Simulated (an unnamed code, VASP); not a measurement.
**Two plane-wave programs on HfSi17N24 (a cell with a defect)**

```
Hf Si N
1.0
     7.60440    0.00000    0.00000
    -3.80220    6.58560    0.00000
     0.00000    0.00000    8.71890
Hf Si N
1 17 24
Direct
  0.76848 0.17456 0.08333
  0.76848 0.17456 0.41667
  0.76848 0.17456 0.75000
  0.59392 0.76848 0.25000
  0.59392 0.76848 0.58333
  0.59392 0.76848 0.91667
  0.82544 0.59392 0.08333
  0.82544 0.59392 0.41667
  0.82544 0.59392 0.75000
  0.23152 0.82544 0.25000
  0.23152 0.82544 0.58333
  0.23152 0.82544 0.91667
  0.40608 0.23152 0.08333
  0.40608 0.23152 0.41667
  0.40608 0.23152 0.75000
  0.17456 0.40608 0.25000
  0.17456 0.40608 0.58333
  0.17456 0.40608 0.91667
  0.03050 0.33024 0.08333
  0.03050 0.33024 0.41667
  0.03050 0.33024 0.75000
  0.70026 0.03050 0.25000
  0.70026 0.03050 0.58333
  0.70026 0.03050 0.91667
  0.66976 0.70026 0.08333
  0.66976 0.70026 0.41667
  0.66976 0.70026 0.75000
  0.96950 0.66976 0.25000
  0.96950 0.66976 0.58333
  0.96950 0.66976 0.91667
  0.29974 0.96950 0.08333
  0.29974 0.96950 0.41667
  0.29974 0.96950 0.75000
  0.33024 0.29974 0.25000
  0.33024 0.29974 0.58333
  0.33024 0.29974 0.91667
  0.66667 0.33333 0.08333
  0.66667 0.33333 0.41667
  0.66667 0.33333 0.75000
  0.33333 0.66667 0.25000
  0.33333 0.66667 0.58333
  0.33333 0.66667 0.91667
```

Alike in both runs: task electric field gradients; functional PBE; k mesh 3 × 3 × 2; occupations fermi-dirac, width 0.01 eV; no spin polarisation.

|  | VASP | unnamed code |
| --- | --- | --- |
| version | VASP 6.6.1 | unnamed code |
| potentials or method | VASP PAW PBE potentials, release 64 (Hf_pv, Si, N) | plane-wave PAW, scalar-relativistic |
| plane-wave cutoff (eV) | 520 | 420 |
| valence electrons in the cell | 198 | 214 |

|  | VASP | unnamed code | unnamed code less VASP |
| --- | --- | --- | --- |
| gap on the k mesh at the Fermi level (eV) | 4.27 | 4.27 | +0.002 |
| pressure (GPa) | 17.1 | 17.1 | +0.09 |
| largest component of the traceless stress (GPa) | 1.21 | 1.18 | -0.025 |
| rms of the force components (eV/Å) | 2.237 | 2.187 | -0.0505 |
| Vzz of the field gradient on the site that differs most (V/Å²) | 146.8 | 168.8 | +22.04 |

Atom by atom the forces differ by 0.051 eV/Å (rms over components). The two sets of potentials don't hold the same shells in valence. The unnamed code warned: «gradients_without_spin_orbit».

Caveats: so large a pressure means that the cell lies far from this level's equilibrium, or that cutoff or potentials fall short (VASP); spin-orbit coupling is left out, which moves the levels of the heavy elements. PBE gaps usually lie below the measured ones, often by a third to a half.

Time and hardware:

|  | VASP | unnamed code |
| --- | --- | --- |
| wall time | not given | 263 s |
| run on | 1 core | 1 thread |
| processor | AMD EPYC 9R45 (Zen 5) | Arm Neoverse N1 |
| launch command | `mpirun -np 1 vasp_std > vasp.out` | `dft run input.yaml --threads 1 --pin off --max-ram 3072MiB --backend cpu --events-out ev --progress --plain --runs-dir out` |

Each run was timed once on a shared host, so it is rough. A run may also have computed things that aren't shown. The unnamed code was a development build. These times show the scale of the cost.
